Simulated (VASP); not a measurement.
# NdSi (Pm-3m) in VASP: a series of runs, part 2 of 2

VASP 6.6.1.

## Step 5: Single point, PBE

INCAR

```
SYSTEM = NdSi
ALGO     = Normal         ! electronic algorithm
EDIFF    = 1E-6           ! SCF threshold, eV
ENCUT    = 500            ! plane-wave cutoff, eV
GGA      = PE             ! functional
GGA_COMPAT= .FALSE.      
ISIF     = 2              ! what is computed and relaxed
ISMEAR   = 0              ! smearing method
LASPH    = .TRUE.         ! aspherical terms in the spheres
LCHARG   = .FALSE.        ! write CHGCAR
LMAXMIX  = 6              ! l up to which the mixer works
LREAL    = .FALSE.        ! projectors in reciprocal space
LWAVE    = .FALSE.        ! write WAVECAR
NBANDS   = 40             ! bands
NELM     = 200            ! most SCF steps
PREC     = Accurate       ! precision mode
SIGMA    = 0.2            ! smearing width, eV
```

KPOINTS

```
k-points
0
G
  6 4 4
  0 0 0
```

POSCAR

```
NdSi
1.0
    0.0000000000     -3.6523529496      0.0000000000
   -7.3047058991      0.0000000000      0.0000000000
    0.0000000000      0.0000000000     -7.3047058991
Nd Si
4 4
Direct
    1.0000000000      1.0000000000      0.5000000000
    1.0000000000      1.0000000000      1.0000000000
    1.0000000000      0.5000000000      0.5000000000
    1.0000000000      0.5000000000      0.0000000000
    0.5000000000      0.7500000000      0.7500000000
    0.5000000000      0.7500000000      0.2500000000
    0.5000000000      0.2500000000      0.7500000000
    0.5000000000      0.2500000000      0.2500000000
```

Run with:

```bash
> cat potpaw_PBE.64/Nd_3/POTCAR potpaw_PBE.64/Si/POTCAR > POTCAR
> mpirun -np 1 vasp_std > vasp.out
```

It took 5.3 min on 1 thread of Intel Xeon 8259CL, shared host; peak memory 0.35 GiB.

The run converged. Its results:

```
Free energy            : -43.5719 eV
Pressure               : 0.0 GPa
Band gap on the k mesh : zero (bands 30 and 31 overlap by 1.14 eV)
```

Levels at points of the mesh, in eV from the Fermi level:
| k point | band 28 | band 29 | band 30 | band 31 | band 32 | band 33 |
| --- | --- | --- | --- | --- | --- | --- |
| (0.00, 0.00, 0.00) | -0.37 | -0.37 | -0.37 | -0.37 | -0.06 | -0.06 |
| (0.50, 0.00, 0.00) | -1.64 | -0.62 | -0.62 | -0.36 | -0.36 | -0.06 |
| (0.00, 0.50, 0.00) | -0.68 | 0.25 | 0.25 | 0.38 | 0.38 | 0.38 |
| (0.50, 0.50, 0.00) | -1.25 | -1.18 | -1.18 | 0.25 | 0.25 | 0.40 |
| (0.00, 0.50, 0.50) | -1.39 | 0.47 | 0.47 | 0.47 | 0.47 | 0.54 |
| (0.50, 0.50, 0.50) | -2.49 | 0.23 | 0.23 | 0.23 | 0.23 | 1.49 |

Caveat: spin-orbit coupling is left out, which moves the levels of the heavy elements; the 4f electrons are frozen in the core, so they carry no moment and show no levels.

## Step 6: Relaxation of cell and atoms, PBE

This run uses another cell than the first one, of 24.30 Å³/atom.

INCAR

```
SYSTEM = NdSi
  PREC = Accurate
  ENCUT = 500
  EDIFF = 1E-7
  ISMEAR = 0
  SIGMA = 0.1
  LREAL = .False.
  LASPH = .True.
  NELM = 200
  ALGO = Normal
  ISIF = 3
  LWAVE = .False.
  LCHARG = .False.
  GGA = PE
  IBRION = 2
  NSW = 100
  EDIFFG = -0.01
  GGA_COMPAT = .False.
  NELMIN = 4
  LMAXMIX = 6
```

KPOINTS

```
regular mesh
0
Gamma
  16 16 16
  0 0 0
```

POSCAR

```
NdSi
1.0
    3.6491525585      0.0000000000      0.0000000000
    0.0000000000      3.6491525585      0.0000000000
    0.0000000000      0.0000000000      3.6491525585
Nd Si
1 1
Direct
    0.0000000000      0.0000000000      0.0000000000
    0.5000000000      0.5000000000      0.5000000000
```

Potentials or basis: VASP PAW PBE potentials, release 64 (Nd_3, Si), 4f in core.

Run with:

```bash
> cat potpaw_PBE.64/Nd_3/POTCAR potpaw_PBE.64/Si/POTCAR > POTCAR
> mpirun -np 1 vasp_std > vasp.out
```

OUTCAR:

```text
SYSTEM = NdSi
   PREC = Accurate
   ENCUT = 500
   EDIFF = 1E-7
   ISMEAR = 0
   LREAL = .False.
   LASPH = .True.
   NELM = 200
   ISIF = 3
   GGA = PE
   IBRION = 2
   NSW = 100
   EDIFFG = -0.01
   NELMIN = 4

 ion  position               nearest neighbor table
   1  0.000  0.000  0.000-   2 3.16   2 3.16   2 3.16   2 3.16   2 3.16   2 3.16   2 3.16   2 3.16

   2  0.500  0.500  0.500-   1 3.16   1 3.16   1 3.16   1 3.16   1 3.16   1 3.16   1 3.16   1 3.16

  LATTYP: Found a simple cubic cell.
 ALAT       =     3.6491525585

  Lattice vectors:

 A1 = (   3.6491525585,   0.0000000000,   0.0000000000)
 A2 = (   0.0000000000,   3.6491525585,   0.0000000000)
 A3 = (   0.0000000000,   0.0000000000,   3.6491525585)

Analysis of symmetry for initial positions (statically):
=====================================================================
 Subroutine PRICEL returns:
 Original cell was already a primitive cell.

 Routine SETGRP: Setting up the symmetry group for a
 simple cubic supercell.

 Subroutine GETGRP returns: Found 48 space group operations
 (whereof 48 operations were pure point group operations)
 out of a pool of 48 trial point group operations.

The static configuration has the point symmetry O_h .
[... 173 lines left out ...]
  external PRESSURE =       2.4460786 kB  Pullay stress =       0.0000000 kB
[... 59 lines left out ...]
--------------------------------------- Ionic step        3  -------------------------------------------

 number of electron      15.0000000 magnetization

 Free energy of the ion-electron system (eV)
  ---------------------------------------------------
  ext. energy  EPLUGINS =         0.00000000
  ---------------------------------------------------
  free energy    TOTEN  =       -10.86448517 eV

  energy without entropy =      -10.85086729  energy(sigma->0) =      -10.85767623

 E-fermi :   5.3705     XC(G=0): -10.2523

 val. band max:        5.3663239684   @ k =   0.1875   0.1250   0.0625
 cond. band min:       5.3711691165   @ k =   0.4375   0.0625   0.0625
 fundamental gap:      0.0048451481
 Fermi energy:         5.3705244888

 k-point     1 :       0.0000    0.0000    0.0000
  band No.  band energies     occupation
      1     -32.6506      2.00000
      2     -13.5477      2.00000
      3     -13.5477      2.00000
      4     -13.5477      2.00000
      5      -3.5857      2.00000
      6       4.2177      2.00000
      7       4.2177      2.00000
      8       6.8555      0.00000
      9       6.8555      0.00000
     10       6.8555      0.00000
     11       9.2369      0.00000
[... 309 lines left out ...]
 k-point    24 :       0.5000    0.1250    0.0000
  band No.  band energies     occupation
      1     -32.5978      2.00000
      2     -14.2076      2.00000
      3     -13.5755      2.00000
      4     -13.4714      2.00000
      5      -1.5627      2.00000
      6       1.2905      2.00000
      7       4.6375      2.00000
      8       5.1345      1.99916
      9       5.4699      0.15996
     10       9.1558      0.00000
     11      10.5323      0.00000

 [... further k-points ...]

------------------------ aborting loop because EDIFF is reached ----------------------------------------

  FORCE on cell =-STRESS in cart. coord.  units (eV):
  Direction    XX          YY          ZZ          XY          YZ          ZX
  --------------------------------------------------------------------------------------
  -------------------------------------------------------------------------------------
  Total        0.0010324      0.0010324      0.0010324     -0.0000000     -0.0000000      0.0000000
  in kB        0.0339171      0.0339171      0.0339171     -0.0000000     -0.0000000      0.0000000
  external PRESSURE =       0.0339171 kB  Pullay stress =       0.0000000 kB
[... 17 lines left out ...]
  FREE ENERGIE OF THE ION-ELECTRON SYSTEM (eV)
  ---------------------------------------------------
  free  energy   TOTEN  =       -10.8644851744 eV

  energy  without entropy=      -10.8508672877  energy(sigma->0) =      -10.85767623

 reached required accuracy - stopping structural energy minimisation
```

OSZICAR:

```text
N       E                     dE             d eps       ncg     rms          rms(c)
DAV:   1     0.766026169704E+02    0.76603E+02   -0.67696E+03  3630   0.117E+03
DAV:   2    -0.804744849468E+01   -0.84650E+02   -0.81514E+02  4115   0.240E+02
DAV:   3    -0.109137692585E+02   -0.28663E+01   -0.27774E+01  5140   0.388E+01
[... 27 lines left out ...]
DAV:   4    -0.108644755797E+02   -0.34412E-05   -0.19892E-05  4258   0.482E-02    0.872E-03
DAV:   5    -0.108644820776E+02   -0.64979E-05   -0.41966E-06  6828   0.146E-02    0.581E-03
DAV:   6    -0.108644843495E+02   -0.22718E-05   -0.87533E-07  5875   0.731E-03    0.247E-03
DAV:   7    -0.108644851147E+02   -0.76519E-06   -0.17375E-07  3530   0.393E-03    0.369E-04
DAV:   8    -0.108644851744E+02   -0.59734E-07   -0.24895E-08  1953   0.115E-03
   3 F= -.10864485E+02 E0= -.10857676E+02  d E =-.132354E-03
```

CONTCAR:

```text
NdSi
   1.00000000000000
     3.6535347440339376   -0.0000000000000000    0.0000000000000000
    -0.0000000000000000    3.6535347440339376   -0.0000000000000000
    -0.0000000000000000   -0.0000000000000000    3.6535347440339376
  Nd              Si
     1     1
Direct
     0.0000000000000000    0.0000000000000000    0.0000000000000000
     0.5000000000000000    0.5000000000000000    0.5000000000000000

  0.00000000E+00  0.00000000E+00  0.00000000E+00
  0.00000000E+00  0.00000000E+00  0.00000000E+00
```

Wall time 4 min (1 thread of Intel Xeon 8259CL, shared host); peak memory 0.24 GiB.

Results:

| Property | Result |
| --- | --- |
| Free energy | -10.8645 eV |
| Relaxed volume | 24.38 Å³/atom |
| Relaxed cell | a = 3.654 Å, b = 3.654 Å, c = 3.654 Å, α = 90.00°, β = 90.00°, γ = 90.00° |
| Space group after relaxing (to 0.1 Å) | Pm-3m (No. 221) |
| Energy gained by relaxing | 0.1 meV/atom |
| Ionic steps | 3 |
| Pressure after relaxing | 0.0 GPa |
| Band gap on the k mesh | zero (an odd number of electrons rules out a gap without spin polarisation) |

The path:
| step | energy change (eV) | largest force (eV/Å) | pressure (GPa) | volume (Å³) |
| --- | --- | --- | --- | --- |
| 1 | 0.0000 | 0.0000 | 0.24 | 48.59 |
| 2 | -0.0001 | 0.0000 | -0.11 | 48.85 |
| 3 | -0.0001 | 0.0000 | 0.00 | 48.77 |

Final structure:
```
Nd Si
1.0
     3.65353    0.00000    0.00000
     0.00000    3.65353    0.00000
     0.00000    0.00000    3.65353
Nd Si
1 1
Direct
  0.00000 0.00000 0.00000
  0.50000 0.50000 0.50000
```

Levels at points of the mesh, in eV from the Fermi level:
| k point | band 4 | band 5 | band 6 | band 7 | band 8 | band 9 | band 10 | band 11 |
| --- | --- | --- | --- | --- | --- | --- | --- | --- |
| (0.00, 0.00, 0.00) | -18.92 | -8.96 | -1.15 | -1.15 | 1.48 | 1.48 | 1.48 | 3.87 |
| (0.50, 0.00, 0.00) | -18.85 | -6.89 | -4.35 | -0.39 | -0.39 | -0.09 | 4.49 | 4.62 |
| (0.50, 0.50, 0.00) | -18.79 | -7.27 | -1.66 | -1.66 | -0.64 | 1.74 | 1.74 | 2.40 |
| (0.50, 0.50, 0.50) | -19.36 | -5.38 | -3.68 | -3.68 | -3.68 | 4.79 | 4.79 | 4.79 |

Caveat: spin-orbit coupling is left out, which moves the levels of the heavy elements; the 4f electrons are frozen in the core, so they carry no moment and show no levels; an odd number of electrons without spin polarisation forces a metal; a magnetic or distorted state may lie lower.

## Step 7: Summary

| task | cell | k mesh | smearing | gap on the mesh (eV) | pressure (GPa) | relaxed volume (Å³/atom) |
| --- | --- | --- | --- | --- | --- | --- |
| relaxation of cell and atoms | relaxed from a = 3.551 Å, 2 atoms, atomic positions A | 6 × 6 × 6 | gaussian 0.1 eV | none | 0.0 | 24.34 |
| single point | a = 3.652 Å, 2 atoms, atomic positions A | 16 × 16 × 16 | gaussian 0.1 eV | none | 0.1 | - |
| single point | a = 3.652, b = 7.305, c = 7.305 Å, 8 atoms, atomic positions B | 6 × 4 × 4 | gaussian 0.2 eV | none | 0.0 | - |
| relaxation of cell and atoms | relaxed from a = 3.649 Å, 2 atoms, atomic positions A | 16 × 16 × 16 | gaussian 0.1 eV | none | 0.0 | 24.38 |

Alike in all rows: level PBE; potentials or basis VASP PAW PBE potentials, release 64 (Nd_3, Si), 4f in core; no spin polarisation; cutoff (eV) 500.

Caveats: spin-orbit coupling is left out, which moves the levels of the heavy elements; the 4f electrons are frozen in the core, so they carry no moment and show no levels; an odd number of electrons without spin polarisation forces a metal (at least some runs); a magnetic or distorted state may lie lower (at least some runs).

Total energies depend on the potentials used, so only differences within one code and one set of settings carry meaning.

The gap in the log of VASP goes by the Fermi energy; the results here count the filled bands.